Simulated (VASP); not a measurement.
# CuAgO2 (Pmmm) in VASP: a series of runs

Runs on CuAgO2. Level: r2SCAN. Tasks: single point.

Everything below comes from runs of VASP 6.6.1. Logs are shortened: lines on timing, memory, paths and dates and some standing lists are left out, and cuts for length are marked.

**1. The cell of the first run**

The structure is orthorhombic, space group Pmmm (No. 47). Conventional cell: a = 2.816 Å, b = 3.354 Å, c = 5.404 Å, α = 90.00°, β = 90.00°, γ = 90.00°. Cu (site symmetry mmm) has 4 O at 1.88 Å within 2.5 Å. Ag (site symmetry mmm) has 4 O at 2.23 Å and 2 Ag at 2.82 Å within 2.9 Å. Within 2.5 Å of O (site symmetry mm2) lie 2 Cu at 1.88 Å and 2 Ag at 2.23 Å and 1 O at 2.48 Å.

**2. Single point, r2SCAN**

File POSCAR:

```
CuAgO2
1.0
    2.8164430000      0.0000000000      0.0000000000
    0.0000000000      3.3538930000      0.0000000000
    0.0000000000      0.0000000000      5.4041770000
Cu Ag O
1 1 2
Direct
    0.5000000000      0.5000000000      0.5000000000
    0.0000000000      0.0000000000      0.0000000000
    0.0000000000      0.5000000000      0.2708500000
    0.0000000000      0.5000000000      0.7291500000
```

File INCAR.step1:

```
ALGO = Normal
EDIFF = 1E-4
ENCUT = 520
GGA = PE
ISMEAR = 0
LASPH = T
LCHARG = F
LREAL = F
LWAVE = T
NBANDS = 25
NELM = 60
PREC = Accurate
SIGMA = 0.3
```

File INCAR.step2:

```
ALGO = Normal
EDIFF = 1E-6
ENCUT = 520
ISIF = 2
ISMEAR = 0
ISTART = 1
LASPH = T
LCHARG = T
LELF = T
LMIXTAU = T
LREAL = F
LVHAR = T
LWAVE = F
METAGGA = R2SCAN
NBANDS = 25
NELM = 60
PREC = Accurate
SIGMA = 0.3
```

File KPOINTS:

```
k-points
0
Gamma
  6 5 4
```

Potentials or basis: VASP PAW PBE potentials, release 64 (Cu, Ag, O).

Command:

```console
cat potpaw_PBE.64/Cu/POTCAR potpaw_PBE.64/Ag/POTCAR potpaw_PBE.64/O/POTCAR > POTCAR
cp INCAR.step1 INCAR
mpirun -np 1 vasp_std > vasp.out
cp INCAR.step2 INCAR
mpirun -np 1 vasp_std > vasp.out
```

OUTCAR:

```text
EDIFF = 1E-6
   ENCUT = 520
   ISIF = 2
   ISMEAR = 0
   ISTART = 1
   LASPH = T
   LREAL = F
   METAGGA = R2SCAN
   NELM = 60
   PREC = Accurate

 ion  position               nearest neighbor table
   1  0.500  0.500  0.500-   3 1.88   4 1.88   3 1.88   4 1.88
   2  0.000  0.000  0.000-   3 2.23   4 2.23   3 2.23   4 2.23
   3  0.000  0.500  0.271-   1 1.88   1 1.88   2 2.23   2 2.23
   4  0.000  0.500  0.729-   1 1.88   1 1.88   2 2.23   2 2.23

  LATTYP: Found a simple orthorhombic cell.
 ALAT       =     2.8164430000
 B/A-ratio  =     1.1908258040
 C/A-ratio  =     1.9187950901

  Lattice vectors:

 A1 = (   2.8164430000,   0.0000000000,   0.0000000000)
 A2 = (   0.0000000000,   3.3538930000,   0.0000000000)
 A3 = (   0.0000000000,   0.0000000000,   5.4041770000)

Analysis of symmetry for initial positions (statically):
=====================================================================
 Subroutine PRICEL returns:
 Original cell was already a primitive cell.

 Routine SETGRP: Setting up the symmetry group for a
 simple orthorhombic supercell.

 Subroutine GETGRP returns: Found  8 space group operations
 (whereof  8 operations were pure point group operations)
 out of a pool of  8 trial point group operations.

The static configuration has the point symmetry D_2h.

Analysis of symmetry for dynamics (positions and initial velocities):
=====================================================================
 Subroutine PRICEL returns:
 Original cell was already a primitive cell.

 Routine SETGRP: Setting up the symmetry group for a
 simple orthorhombic supercell.

 Subroutine GETGRP returns: Found  8 space group operations
 (whereof  8 operations were pure point group operations)
 out of a pool of  8 trial point group operations.

The dynamic configuration has the point symmetry D_2h.

 Subroutine INISYM returns: Found  8 space group operations
 (whereof  8 operations are pure point group operations),
 and found     1 'primitive' translations

----------------------------------------------------------------------------------------

                                     Primitive cell

  volume of cell :      51.0481

  direct lattice vectors                    reciprocal lattice vectors
[... 76 lines left out ...]
   dimension x,y,z NGX =    24 NGY =   28 NGZ =   40
   dimension x,y,z NGXF=    48 NGYF=   56 NGZF=   80
   ions per type =               1   1   2
   NGX,Y,Z   is equivalent  to a cutoff of  14.17, 13.88, 12.30 a.u.
   NGXF,Y,Z  is equivalent  to a cutoff of  28.33, 27.76, 24.61 a.u.
 SYSTEM =  unknown system
   PREC   = accura    normal or accurate (medium, high low for compatibility)
   ISTART =      1    job   : 0-new  1-cont  2-samecut
   ICHARG =      0    charge: 1-file 2-atom 10-const
   ISPIN  =      1    spin polarized calculation?
   LNONCOLLINEAR =      F non collinear calculations
   LSORBIT =      F    spin-orbit coupling
   LASPH  =      T    aspherical Exc in radial PAW
   ENCUT  =  520.0 eV  38.22 Ry    6.18 a.u.   5.24  6.24 10.05*2*pi/ulx,y,z
   NELM   =     60;   NELMIN=  2; NELMDL=  0     # of ELM steps
   EDIFF  = 0.1E-05   stopping-criterion for ELM
   LREAL  =      F    real-space projection
[... 7 lines left out ...]
   TEBEG  =    0.0;   TEEND  =   0.0 temperature during run
   PSTRESS=    0.0 pullay stress
   NELECT =      34.0000    total number of electrons
   NUPDOWN=      -1.0000    fix difference up-down
   EMIN   =  10.00;   EMAX   =-10.00  energy-range for DOS
   EFERMI =   0.00;   METHOD = LEGACY
   ISMEAR =     0;   SIGMA  =   0.30  broadening in eV -4-tet -1-fermi 0-gaus
   EFERMI_NEDOS =   21; number of points for ismear=-14 and -15
   IALGO  =     38    algorithm
   IMIX   =      4    mixing-type and parameters
     AMIX     =   0.40;   BMIX     =  1.00
     AMIX_MAG =   1.60;   BMIX_MAG =  1.00
  volume/ion in A,a.u.               =      12.76        86.12
  Fermi-wavevector in a.u.,A,eV,Ry     =   1.429688  2.701718 27.810408  2.044007
  Thomas-Fermi vector in A             =   2.549614
   LORBIT       =      0    0 simple, 1 ext, 2 COOP (PROOUT), +10 PAW based schemes
   METAGGA = R2SCAN    functional components
   LHFCALC =     F    Hartree Fock is set to
   AEXX    =    0.0000 exact exchange contribution
   IVDW    =     0    specifies the selected vdW correction
   LEPSILON=     F    determine dielectric tensor
   LRPA    =     F    only Hartree local field effects (RPA)
 non-spin polarized calculation
 Gauss-broadening in eV      SIGMA  =   0.30
  energy-cutoff  :      520.00
  volume of cell :       51.05
 maximum number of plane-waves:      1396
 NGX is ok and might be reduce to    24
   NGX = 11   NGY = 13   NGZ = 21

 number of electron      34.0000001 magnetization

 Free energy of the ion-electron system (eV)
  ---------------------------------------------------
  ext. energy  EPLUGINS =         0.00000000
  ---------------------------------------------------
  free energy    TOTEN  =       -46.09544305 eV

  energy without entropy =      -46.01779461  energy(sigma->0) =      -46.05661883

 E-fermi :   4.6169     XC(G=0): -11.7020

 val. band max:        4.6050377573   @ k =   0.5000   0.4000   0.5000
 cond. band min:       4.6517858484   @ k =   0.0000   0.0000   0.2500
 fundamental gap:      0.0467480911
 Fermi energy:         4.6169257138

 k-point     1 :       0.0000    0.0000    0.0000
  band No.  band energies     occupation
      1     -15.8728      2.00000
      2     -14.6929      2.00000
      3      -3.2920      2.00000
      4      -1.3803      2.00000
      5      -1.3072      2.00000
      6      -0.5037      2.00000
[... 661 lines left out ...]
     24      17.1097      0.00000
     25      18.3433      0.00000

 [... further k-points ...]
[... 5 lines left out ...]
  --------------------------------------------------------------------------------------
  -------------------------------------------------------------------------------------
  Total        0.3317653     -0.1303647      0.1227821     -0.0000000      0.0000000      0.0000000
  in kB       10.4126638     -4.0915782      3.8535946     -0.0000000      0.0000000      0.0000000
  external PRESSURE =       3.3915601 kB  Pullay stress =       0.0000000 kB

 VOLUME and BASIS-vectors are now :
 -----------------------------------------------------------------------------
  energy-cutoff  :      520.00
  volume of cell :       51.05
      direct lattice vectors                 reciprocal lattice vectors
     2.816443000  0.000000000  0.000000000     0.355057780  0.000000000  0.000000000
     0.000000000  3.353893000  0.000000000     0.000000000  0.298160973  0.000000000
     0.000000000  0.000000000  5.404177000     0.000000000  0.000000000  0.185042052

 POSITION                                       TOTAL-FORCE (eV/Angst)
 -----------------------------------------------------------------------------------
      1.40822      1.67695      2.70209         0.000000      0.000000     -0.000000
      0.00000      0.00000      0.00000         0.000000      0.000000     -0.000000
      0.00000      1.67695      1.46372        -0.000000     -0.000000     -0.055028
      0.00000      1.67695      3.94046         0.000000      0.000000      0.055028
 -----------------------------------------------------------------------------------
    total drift:                                0.000000      0.000000     -0.000000

  FREE ENERGIE OF THE ION-ELECTRON SYSTEM (eV)
  ---------------------------------------------------
  free  energy   TOTEN  =       -46.0954430525 eV

  energy  without entropy=      -46.0177946132  energy(sigma->0) =      -46.05661883
```

OUTCAR.step1:

```text
EDIFF = 1E-4
   ENCUT = 520
   GGA = PE
   ISMEAR = 0
[... 903 lines left out ...]
      1.40822      1.67695      2.70209         0.000000      0.000000      0.000000
      0.00000      0.00000      0.00000         0.000000      0.000000      0.000000
      0.00000      1.67695      1.46372         0.000000      0.000000     -0.346742
      0.00000      1.67695      3.94046        -0.000000      0.000000      0.346742
 -----------------------------------------------------------------------------------
    total drift:                                0.000000      0.000000     -0.000000

  FREE ENERGIE OF THE ION-ELECTRON SYSTEM (eV)
  ---------------------------------------------------
  free  energy   TOTEN  =       -17.8859752233 eV

  energy  without entropy=      -17.8052827092  energy(sigma->0) =      -17.84562897
```

OSZICAR.step1:

```text
N       E                     dE             d eps       ncg     rms          rms(c)
DAV:   1     0.285614068681E+03    0.28561E+03   -0.16735E+04  1896   0.172E+03
DAV:   2     0.226319954111E+01   -0.28335E+03   -0.25865E+03  1918   0.378E+02
DAV:   3    -0.239254380461E+02   -0.26189E+02   -0.25354E+02  2218   0.122E+02
DAV:   4    -0.246300550816E+02   -0.70462E+00   -0.70299E+00  2125   0.200E+01
DAV:   5    -0.246477219069E+02   -0.17667E-01   -0.17660E-01  2284   0.317E+00    0.226E+01
DAV:   6    -0.278529173269E+02   -0.32052E+01   -0.58466E+01  2069   0.205E+02    0.182E+01
DAV:   7    -0.183483725863E+02    0.95045E+01   -0.19977E+01  2401   0.114E+02    0.987E+00
DAV:   8    -0.179151315775E+02    0.43324E+00   -0.20075E+00  2726   0.256E+01    0.504E+00
DAV:   9    -0.179956676585E+02   -0.80536E-01   -0.10458E+00  2756   0.271E+01    0.378E+00
DAV:  10    -0.178959949741E+02    0.99673E-01   -0.49741E-01  2523   0.212E+01    0.971E-01
DAV:  11    -0.178921184360E+02    0.38765E-02   -0.89830E-02  2377   0.930E+00    0.840E-01
DAV:  12    -0.178863120691E+02    0.58064E-02   -0.31110E-02  2609   0.543E+00    0.194E-01
DAV:  13    -0.178861907308E+02    0.12134E-03   -0.50921E-03  2596   0.184E+00    0.147E-01
DAV:  14    -0.178859771901E+02    0.21354E-03   -0.68581E-04  1842   0.799E-01    0.151E-02
DAV:  15    -0.178859752233E+02    0.19668E-05   -0.40164E-05   961   0.843E-02
   1 F= -.17885975E+02 E0= -.17845629E+02  d E =-.806925E-01
```

Run time: 1.7 min. Hardware: 1 thread of Intel Xeon Platinum 8375C at 2.90GHz (Ice Lake), shared host; peak memory 0.2 GiB.

Results:

```yaml
Free_energy: -46.0954 eV
Pressure: 0.3 GPa
Largest_force: 0.055 eV/Å
Band_gap_on_the_k_mesh: zero (band 17 reaches 5.03 eV, above the bottom of band 18 at 4.27 eV)
```

Forces on the atoms (eV/Å):
```
Cu   0.000  0.000  0.000
Ag   0.000  0.000  0.000
O    0.000  0.000 -0.055
O    0.000  0.000  0.055
```

Levels at points of the mesh, in eV from the Fermi level:
```tsv
k point	band 13	band 14	band 15	band 16	band 17	band 18	band 19	band 20	band 21	band 22
(0.00, 0.00, 0.00)	-3.03	-2.95	-2.54	-2.28	0.40	1.03	1.29	6.03	7.44	12.43
(0.50, 0.00, 0.00)	-3.07	-2.89	-1.63	-1.48	0.08	0.47	4.34	6.85	6.94	12.09
(0.00, 0.00, 0.50)	-2.82	-2.65	-2.09	-1.60	-0.55	0.75	3.22	3.58	11.64	12.15
(0.50, 0.00, 0.50)	-3.11	-2.79	-2.57	-2.13	0.41	0.43	4.51	7.19	8.34	8.79
```

Caveat: the k points lie up to 0.37 Å⁻¹ apart; the PAW data sets were made with another functional, which shifts forces and pressure a little; semilocal functionals often make such compounds metallic where correlation or magnetic order opens a gap, which also shifts bond lengths. With open d or f shells a metallic result of r2SCAN can be an artefact of self-interaction; +U or a hybrid may open a gap.

**3. Single point, r2SCAN**

POSCAR is that of step 2.

File INCAR.step1:

```
SYSTEM = CuAgO2
ALGO     = Normal         ! electronic algorithm
EDIFF    = 1E-4           ! SCF threshold, eV
ENCUT    = 520            ! plane-wave cutoff, eV
GGA      = PE             ! functional
ISMEAR   = 0              ! smearing method
LASPH    = .True.         ! aspherical terms in the spheres
LCHARG   = .False.        ! write CHGCAR
LREAL    = .False.        ! projectors in reciprocal space
LWAVE    = .True.         ! write WAVECAR
NBANDS   = 25             ! bands
NELM     = 60             ! most SCF steps
PREC     = Accurate       ! precision mode
SIGMA    = 0.2            ! smearing width, eV
```

File INCAR.step2:

```
SYSTEM = CuAgO2
ALGO     = Normal         ! electronic algorithm
EDIFF    = 1E-6           ! SCF threshold, eV
ENCUT    = 520            ! plane-wave cutoff, eV
ISIF     = 2              ! what is computed and relaxed
ISMEAR   = 0              ! smearing method
ISTART   = 1            
LASPH    = .True.         ! aspherical terms in the spheres
LCHARG   = .True.         ! write CHGCAR
LELF     = .True.         ! ELF
LMIXTAU  = .True.       
LREAL    = .False.        ! projectors in reciprocal space
LVHAR    = .True.       
LWAVE    = .False.        ! write WAVECAR
METAGGA  = R2SCAN         ! meta-GGA
NBANDS   = 25             ! bands
NELM     = 60             ! most SCF steps
PREC     = Accurate       ! precision mode
SIGMA    = 0.2            ! smearing width, eV
```

File KPOINTS:

```
k-points
0
Gamma
  6 5 4
  0 0 0
```

Potentials or basis: VASP PAW PBE potentials, release 64 (Cu, Ag, O).

Command:

```console
cat potpaw_PBE.64/Cu/POTCAR potpaw_PBE.64/Ag/POTCAR potpaw_PBE.64/O/POTCAR > POTCAR
cp INCAR.step1 INCAR
mpirun -np 1 vasp_std > vasp.out
cp INCAR.step2 INCAR
mpirun -np 1 vasp_std > vasp.out
```

Run time: 1.8 min. Hardware: 1 thread of Intel Xeon Platinum 8375C at 2.90GHz (Ice Lake), shared host; peak memory 0.2 GiB.

Results (log left out):

| Property | Result |
| --- | --- |
| Free energy | -46.0742 eV |
| Pressure | 0.3 GPa |
| Largest force | 0.059 eV/Å |
| Band gap on the k mesh | zero (band 17 reaches 5.03 eV, above the bottom of band 18 at 4.27 eV) |

Forces in eV/Å, atoms in the order of the input:
```
Cu   0.000  0.000  0.000
Ag   0.000  0.000  0.000
O    0.000  0.000 -0.059
O    0.000  0.000  0.059
```

Stress tensor (GPa, compression positive):
```
 1.00  0.00  0.00
 0.00 -0.44  0.00
 0.00  0.00  0.29
```

Levels at points of the mesh, in eV from the Fermi level:
| k point | band 13 | band 14 | band 15 | band 16 | band 17 | band 18 | band 19 | band 20 | band 21 | band 22 |
| --- | --- | --- | --- | --- | --- | --- | --- | --- | --- | --- |
| (0.00, 0.00, 0.00) | -3.05 | -2.96 | -2.56 | -2.29 | 0.39 | 1.01 | 1.28 | 6.02 | 7.43 | 12.41 |
| (0.50, 0.00, 0.00) | -3.08 | -2.91 | -1.64 | -1.49 | 0.07 | 0.45 | 4.32 | 6.84 | 6.92 | 12.07 |
| (0.00, 0.00, 0.50) | -2.83 | -2.67 | -2.11 | -1.62 | -0.56 | 0.74 | 3.21 | 3.57 | 11.63 | 12.13 |
| (0.50, 0.00, 0.50) | -3.12 | -2.81 | -2.58 | -2.14 | 0.40 | 0.42 | 4.50 | 7.18 | 8.33 | 8.77 |

Caveat: the k points lie up to 0.37 Å⁻¹ apart; the PAW data sets were made with another functional, which shifts forces and pressure a little; semilocal functionals often make such compounds metallic where correlation or magnetic order opens a gap, which also shifts bond lengths.
